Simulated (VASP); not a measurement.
Computed with LDA (Ceperley-Alder, Perdew-Zunger), VASP's LDA PAW potentials (set 64) (plane waves; VASP). For the first row: Run with 520 eV cut-off, 16×16×16 Γ-centred mesh, first-order Methfessel-Paxton smearing of 0.10 eV, potentials Al.

```
system    energy (eV/atom)
--------  ----------------
Al (fcc)           -4.1975
Al atom            -0.1632
```

Atoms are spin-polarised in a large box without symmetry, with the spin fixed by Hund's rule, and may not be in the lowest state of each functional; no zero-point energy is added.

The cohesive energy of Al is the energy of the free atom less that of the crystal per atom: -0.1632 − (-4.1975) = 4.034 eV/atom. Measured: 3.430 eV/atom at 0 K (as given by Daniel Mejia-Rodriguez et al., Physical Review B (2018), arXiv:1807.09216; static lattice: zero-point vibration energy added).

The compound is Al in the fcc structure.
